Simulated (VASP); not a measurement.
# BaIrO3 (P1) in VASP: notebook

BaIrO3 is run at these levels: PBEsol; tasks: electric field gradients.

All numbers are computed with VASP 6.6.1; they aren't measurements. Logs are shortened: lines on timing, memory, paths and dates and some standing lists are left out, and cuts for length are marked.

## (1) The cell of the first run

The typed cell holds 5 atoms: a = 4.095 Å, b = 4.090 Å, c = 4.120 Å, α = 90.82°, β = 88.00°, γ = 90.40°.

## (2) Electric field gradients, PBEsol

INCAR reads:

```
ALGO     = Normal         # electronic algorithm
EDIFF    = 1E-8           # SCF threshold, eV
ENCUT    = 520            # plane-wave cutoff, eV
GGA      = PS             # functional
GGA_COMPAT= False        
ISIF     = 2              # what is computed and relaxed
ISMEAR   = -1             # smearing method
LASPH    = True           # aspherical terms in the spheres
LCHARG   = False          # write CHGCAR
LEFG     = True         
LREAL    = False          # projectors in reciprocal space
LWAVE    = False          # write WAVECAR
NBANDS   = 30             # bands
NELM     = 120            # most SCF steps
PREC     = Accurate       # precision mode
SIGMA    = 0.05           # smearing width, eV
```

KPOINTS reads:

```
k-points
0
Gamma
  4 4 4
```

POSCAR reads:

```
BaIrO3
1.0
    4.0942600000     -0.0140000000      0.0716700000
   -0.0140000000      4.0897100000     -0.0292000000
    0.0716700000     -0.0292000000      4.1197200000
Ba Ir O
1 1 3
Direct
    0.4924700000      0.4946800000      0.4944600000
    0.0078600000      0.0108600000      0.0063300000
    0.5125700000      0.9782700000      0.0102000000
    0.0118700000      0.4859900000      0.0025800000
    0.0032500000      0.9892900000      0.4948200000
```

Potentials or basis: VASP PAW PBE potentials, release 64 (Ba_sv, Ir_sv_GW, O).

Started as:

```console
$ cat potpaw_PBE.64/Ba_sv/POTCAR potpaw_PBE.64/Ir_sv_GW/POTCAR potpaw_PBE.64/O/POTCAR > POTCAR
$ mpirun -np 1 vasp_std > vasp.out
```

OUTCAR:

```text
EDIFF = 1E-8
   ENCUT = 520
   GGA = PS
   ISIF = 2
   ISMEAR = -1
   LASPH = True
   LREAL = False
   NELM = 120
   PREC = Accurate

 ion  position               nearest neighbor table
   1  0.492  0.495  0.494-   4 2.82   3 2.83   5 2.86   5 2.87   4 2.87   3 2.88   3 2.89   4 2.89
                             5 2.90   5 2.95   3 3.02   4 3.04   2 3.47   2 3.47   2 3.47   2 3.53
   2  0.008  0.011  0.006-   4 1.94   5 2.02   3 2.03   3 2.07   5 2.11   4 2.15   1 3.47   1 3.47
                             1 3.47   1 3.53   1 3.57   1 3.59   1 3.65   1 3.67
   3  0.513  0.978  0.010-   2 2.03   2 2.07   1 2.83   1 2.88   1 2.89   1 3.02
   4  0.012  0.486  0.003-   2 1.94   2 2.15   1 2.82   1 2.87   1 2.89   1 3.04
   5  0.003  0.989  0.495-   2 2.02   2 2.11   1 2.86   1 2.87   1 2.90   1 2.95

  LATTYP: Found a triclinic cell.
 ALAT       =     4.1204468335
 B/A-ratio  =     1.3850082629
 C/A-ratio  =     1.7320906818
 COS(alpha) =     0.0021049529
 COS(beta)  =     0.5891837889
 COS(gamma) =     0.6969648267

  Lattice vectors:

 A1 = (  -0.0716700000,   0.0292000000,  -4.1197200000)
 A2 = (   4.0225900000,   0.0152000000,  -4.0480500000)
 A3 = (  -4.1519300000,  -4.0465100000,  -4.1621900000)

Analysis of symmetry for initial positions (statically):
=====================================================================
 Subroutine PRICEL returns:
 Original cell was already a primitive cell.

 Routine SETGRP: Setting up the symmetry group for a
 triclinic supercell.

 Subroutine GETGRP returns: Found  1 space group operations
 (whereof  1 operations were pure point group operations)
 out of a pool of  2 trial point group operations.

The static configuration has the point symmetry C_1 .

Analysis of symmetry for dynamics (positions and initial velocities):
=====================================================================
 Subroutine PRICEL returns:
 Original cell was already a primitive cell.

 Routine SETGRP: Setting up the symmetry group for a
 triclinic supercell.

 Subroutine GETGRP returns: Found  1 space group operations
 (whereof  1 operations were pure point group operations)
 out of a pool of  2 trial point group operations.

The dynamic configuration has the point symmetry C_1 .

 Subroutine INISYM returns: Found  1 space group operations
 (whereof  1 operations are pure point group operations),
 and found     1 'primitive' translations

----------------------------------------------------------------------------------------

                                     Primitive cell

  volume of cell :      68.9567

  direct lattice vectors                    reciprocal lattice vectors
     4.094260000 -0.014000000  0.071670000     0.244321441  0.000806061 -0.004244701
    -0.014000000  4.089710000 -0.029200000     0.000806061  0.244531149  0.001719180
     0.071670000 -0.029200000  4.119720000    -0.004244701  0.001719180  0.242820973

  length of vectors
     4.094911176  4.089838203  4.120446833     0.244359640  0.244538521  0.242864155

  position of ions in fractional coordinates (direct lattice)
     0.492470000  0.494680000  0.494460000
     0.007860000  0.010860000  0.006330000
     0.512570000  0.978270000  0.010200000
     0.011870000  0.485990000  0.002580000
     0.003250000  0.989290000  0.494820000

  ion indices of the primitive-cell ions
   primitive index   ion index
                 1           1
                 2           2
                 3           3
                 4           4
                 5           5

----------------------------------------------------------------------------------------

 KPOINTS: k-points

Automatic generation of k-mesh.
 Grid dimensions read from file:
 generate k-points for:    4    4    4

 Generating k-lattice:

  Cartesian coordinates                     Fractional coordinates (reciprocal lattice)
     0.061080360  0.000201515 -0.001061175     0.250000000  0.000000000  0.000000000
     0.000201515  0.061132787  0.000429795     0.000000000  0.250000000  0.000000000
    -0.001061175  0.000429795  0.060705243     0.000000000  0.000000000  0.250000000

  Length of vectors
     0.061089910  0.061134630  0.060716039

  Shift w.r.t. Gamma in fractional coordinates (k-lattice)
     0.000000000  0.000000000  0.000000000

 Subroutine IBZKPT returns following result:
 ===========================================

 Found     36 irreducible k-points:

 Following reciprocal coordinates:
            Coordinates               Weight
  0.000000  0.000000  0.000000      1.000000
  0.250000 -0.000000  0.000000      2.000000
  0.500000 -0.000000  0.000000      1.000000
 -0.000000  0.250000 -0.000000      2.000000
  0.250000  0.250000  0.000000      2.000000
  0.500000  0.250000  0.000000      2.000000
[... 16 lines left out ...]
  0.000000 -0.250000  0.250000      2.000000
  0.250000 -0.250000  0.250000      2.000000
 [... further k-points ...]
   k-points           NKPTS =     36   k-points in BZ     NKDIM =     36   number of bands    NBANDS=     30
   number of dos      NEDOS =    301   number of ions     NIONS =      5
   total plane-waves  NPLWV =  28800
   dimension x,y,z NGX =    30 NGY =   30 NGZ =   32
   dimension x,y,z NGXF=    60 NGYF=   60 NGZF=   64
   ions per type =               1   1   3
   NGX,Y,Z   is equivalent  to a cutoff of  12.18, 12.19, 12.91 a.u.
   NGXF,Y,Z  is equivalent  to a cutoff of  24.36, 24.39, 25.82 a.u.
 SYSTEM =  unknown system
   PREC   = accura    normal or accurate (medium, high low for compatibility)
   ISTART =      0    job   : 0-new  1-cont  2-samecut
   ICHARG =      2    charge: 1-file 2-atom 10-const
   ISPIN  =      1    spin polarized calculation?
   LNONCOLLINEAR =      F non collinear calculations
   LSORBIT =      F    spin-orbit coupling
   LASPH  =      T    aspherical Exc in radial PAW
   ENCUT  =  520.0 eV  38.22 Ry    6.18 a.u.   7.61  7.60  7.66*2*pi/ulx,y,z
   NELM   =    120;   NELMIN=  2; NELMDL= -5     # of ELM steps
   EDIFF  = 0.1E-07   stopping-criterion for ELM
   LREAL  =      F    real-space projection
   EDIFFG = 0.1E-06   stopping-criterion for IOM
   NSW    =      0    number of steps for IOM
   IBRION =     -1    ionic relax: 0-MD 1-quasi-New 2-CG
   NFREE  =      0    steps in history (QN), initial steepest desc. (CG)
   ISIF   =      2    stress and relaxation
   ISYM   =      2    0-nonsym 1-usesym 2-fastsym
   POTIM  = 0.5000    time-step for ionic-motion
   TEBEG  =    0.0;   TEEND  =   0.0 temperature during run
   PSTRESS=    0.0 pullay stress
   NELECT =      45.0000    total number of electrons
   NUPDOWN=      -1.0000    fix difference up-down
   EMIN   =  10.00;   EMAX   =-10.00  energy-range for DOS
   EFERMI =   0.00;   METHOD = LEGACY
   ISMEAR =    -1;   SIGMA  =   0.05  broadening in eV -4-tet -1-fermi 0-gaus
   EFERMI_NEDOS =   21; number of points for ismear=-14 and -15
   IALGO  =     38    algorithm
   IMIX   =      4    mixing-type and parameters
     AMIX     =   0.40;   BMIX     =  1.00
     AMIX_MAG =   1.60;   BMIX_MAG =  1.00
  volume/ion in A,a.u.               =      13.79        93.07
  Fermi-wavevector in a.u.,A,eV,Ry     =   1.419995  2.683401 27.434590  2.016386
  Thomas-Fermi vector in A             =   2.540957
   LORBIT       =      0    0 simple, 1 ext, 2 COOP (PROOUT), +10 PAW based schemes
   GGA     = PS    functional components
   LHFCALC =     F    Hartree Fock is set to
   AEXX    =    0.0000 exact exchange contribution
   IVDW    =     0    specifies the selected vdW correction
   LEPSILON=     F    determine dielectric tensor
   LRPA    =     F    only Hartree local field effects (RPA)
 non-spin polarized calculation
  energy-cutoff  :      520.00
  volume of cell :       68.96
 maximum number of plane-waves:      1869
   NGX = 15   NGY = 15   NGZ = 15

 number of electron      44.9999999 magnetization

 Free energy of the ion-electron system (eV)
  ---------------------------------------------------
  ext. energy  EPLUGINS =         0.00000000
  ---------------------------------------------------
  free energy    TOTEN  =       -35.76509728 eV

  energy without entropy =      -35.72332897  energy(sigma->0) =      -35.74421313

 E-fermi :   5.1204     XC(G=0): -11.5738

 val. band max:        5.1202741134   @ k =   0.5000  -0.2500   0.2500
 cond. band min:       5.1215798417   @ k =  -0.2500   0.5000   0.2500
 fundamental gap:      0.0013057284
 Fermi energy:         5.1203654182

 k-point     1 :       0.0000    0.0000    0.0000
  band No.  band energies     occupation
      1     -88.3613      2.00000
      2     -45.1841      2.00000
      3     -45.1360      2.00000
      4     -45.0849      2.00000
      5     -21.3509      2.00000
      6     -13.8775      2.00000
[... 22 lines left out ...]
     29      11.7058      0.00000
     30      11.7967      0.00000

 k-point     2 :       0.2500   -0.0000    0.0000
  band No.  band energies     occupation
      1     -88.3613      2.00000
      2     -45.1841      2.00000
      3     -45.1378      2.00000
      4     -45.0858      2.00000
      5     -21.3067      2.00000
      6     -13.8927      2.00000
[... 22 lines left out ...]
     29      11.6001      0.00000
     30      12.1993      0.00000

 k-point     3 :       0.5000   -0.0000    0.0000
  band No.  band energies     occupation
      1     -88.3613      2.00000
      2     -45.1840      2.00000
      3     -45.1395      2.00000
      4     -45.0867      2.00000
      5     -21.2614      2.00000
      6     -13.9726      2.00000
[... 682 lines left out ...]
     29      12.0631      0.00000
     30      12.3624      0.00000

 k-point    24 :       0.2500   -0.2500    0.2500
  band No.  band energies     occupation
      1     -88.3613      2.00000
      2     -45.1869      2.00000
      3     -45.1388      2.00000
      4     -45.0873      2.00000
      5     -21.2396      2.00000
      6     -13.5593      2.00000
[... 22 lines left out ...]
     29      11.9267      0.00000
     30      12.0045      0.00000

 [... further k-points ...]

------------------------ aborting loop because EDIFF is reached ----------------------------------------

  FORCE on cell =-STRESS in cart. coord.  units (eV):
  Direction    XX          YY          ZZ          XY          YZ          ZX
  --------------------------------------------------------------------------------------
  -------------------------------------------------------------------------------------
  Total       -4.0385713     -3.1397216     -4.0127439      0.2321330      0.3474423     -0.9859514
  in kB      -93.8343146    -72.9499618    -93.2342266      5.3935011      8.0726591    -22.9081189
  external PRESSURE =     -86.6728343 kB  Pullay stress =       0.0000000 kB

 VOLUME and BASIS-vectors are now :
 -----------------------------------------------------------------------------
  energy-cutoff  :      520.00
  volume of cell :       68.96
      direct lattice vectors                 reciprocal lattice vectors
     4.094260000 -0.014000000  0.071670000     0.244321441  0.000806061 -0.004244701
    -0.014000000  4.089710000 -0.029200000     0.000806061  0.244531149  0.001719180
     0.071670000 -0.029200000  4.119720000    -0.004244701  0.001719180  0.242820973

 POSITION                                       TOTAL-FORCE (eV/Angst)
 -----------------------------------------------------------------------------------
      2.04481      2.00176      2.05789         0.220336      0.158354      0.123036
      0.03248      0.04412      0.02632         0.011386     -1.503375     -0.471142
      2.08563      3.99337      0.05019        -0.226287      0.184960     -0.093439
      0.04198      1.98732     -0.00271        -0.019597      1.080804     -0.035298
      0.03492      4.03141      2.00987         0.014163      0.079257      0.476842
 -----------------------------------------------------------------------------------
    total drift:                               -0.000108      0.000170      0.000455

  FREE ENERGIE OF THE ION-ELECTRON SYSTEM (eV)
  ---------------------------------------------------
  free  energy   TOTEN  =       -35.7650972830 eV

  energy  without entropy=      -35.7233289739  energy(sigma->0) =      -35.74421313

 Electric field gradients (V/A^2)
---------------------------------------------------------------------
 ion       V_xx      V_yy      V_zz      V_xy      V_xz      V_yz
---------------------------------------------------------------------
   1       3.375    -4.797     1.422    -5.613    20.110    -6.606
   2     -18.054     6.554    11.500    -1.907     5.025    -2.186
   3     141.077   -64.756   -76.320    -0.131     7.116    -0.391
   4     -69.583   138.664   -69.081    -0.091     1.478    -4.074
   5     -78.202   -68.625   146.827    -0.020     7.018    -5.298
---------------------------------------------------------------------

 Electric field gradients after diagonalization (V/A^2)
 (convention: |V_zz| > |V_xx| > |V_yy|)
----------------------------------------------------------------------
 ion       V_xx      V_yy      V_zz     asymmetry (V_yy - V_xx)/ V_zz
----------------------------------------------------------------------
   1     -17.809    -7.216    25.025       0.423
   2      13.250     5.726   -18.976       0.397
   3     -76.566   -64.744   141.309       0.084
   4     -70.863   -67.881   138.744       0.021
   5     -78.423   -68.752   147.175       0.066
----------------------------------------------------------------------

           NMR quadrupolar parameters

 Cq : quadrupolar parameter    Cq=e*Q*V_zz/h
 eta: asymmetry parameters     (V_yy - V_xx)/ V_zz
 Q  : nuclear electric quadrupole moment in mb (millibarn)
----------------------------------------------------------------------
 ion       Cq(MHz)       eta       Q (mb)
----------------------------------------------------------------------
   1       0.061       0.423       1.000
   2      -0.046       0.397       1.000
   3       0.342       0.084       1.000
   4       0.335       0.021       1.000
   5       0.356       0.066       1.000
----------------------------------------------------------------------
```

It took 43 s on 1 thread of Intel Xeon 6975P-C (Granite Rapids), shared host; peak memory 0.23 GiB.

What came out:

```yaml
Free_energy: -35.7651 eV
Pressure: -8.7 GPa
Largest_force: 1.576 eV/Å
Band_gap_on_the_k_mesh: zero (an odd number of electrons rules out a gap without spin polarisation)
Largest_electric_field_gradient_by_atom: Ba +25.0; Ir -19.0; O +141.3, +138.7, +147.2 V/Å²
```

Forces on the atoms (eV/Å):
```
Ba   0.220  0.158  0.123
Ir   0.011 -1.503 -0.471
O   -0.226  0.185 -0.093
O   -0.020  1.081 -0.035
O    0.014  0.079  0.477
```

Stress tensor (GPa, compression positive):
```
-9.38  0.54 -2.29
 0.54 -7.29  0.81
-2.29  0.81 -9.32
```

Electric field gradients, principal values (V/Å²):
```tsv
atom	least	middle	greatest (by size)
1 Ba	-7.216	-17.809	25.025
2 Ir	5.726	13.250	-18.976
3 O	-64.744	-76.566	141.309
4 O	-67.881	-70.863	138.744
5 O	-68.752	-78.423	147.175
```

Caveat: the k points lie up to 0.38 Å⁻¹ apart, too coarse for converged energies and pressures of a metal; without QUAD_EFG the Cq values of the log hold for a quadrupole moment of 1 mb, not for the nuclei; the PAW data sets were made with another functional, which shifts forces and pressure a little; spin-orbit coupling is left out, which moves the levels of the heavy elements; an odd number of electrons without spin polarisation forces a metal; a magnetic or distorted state may lie lower.

(Part 1 of 2 ends here.)
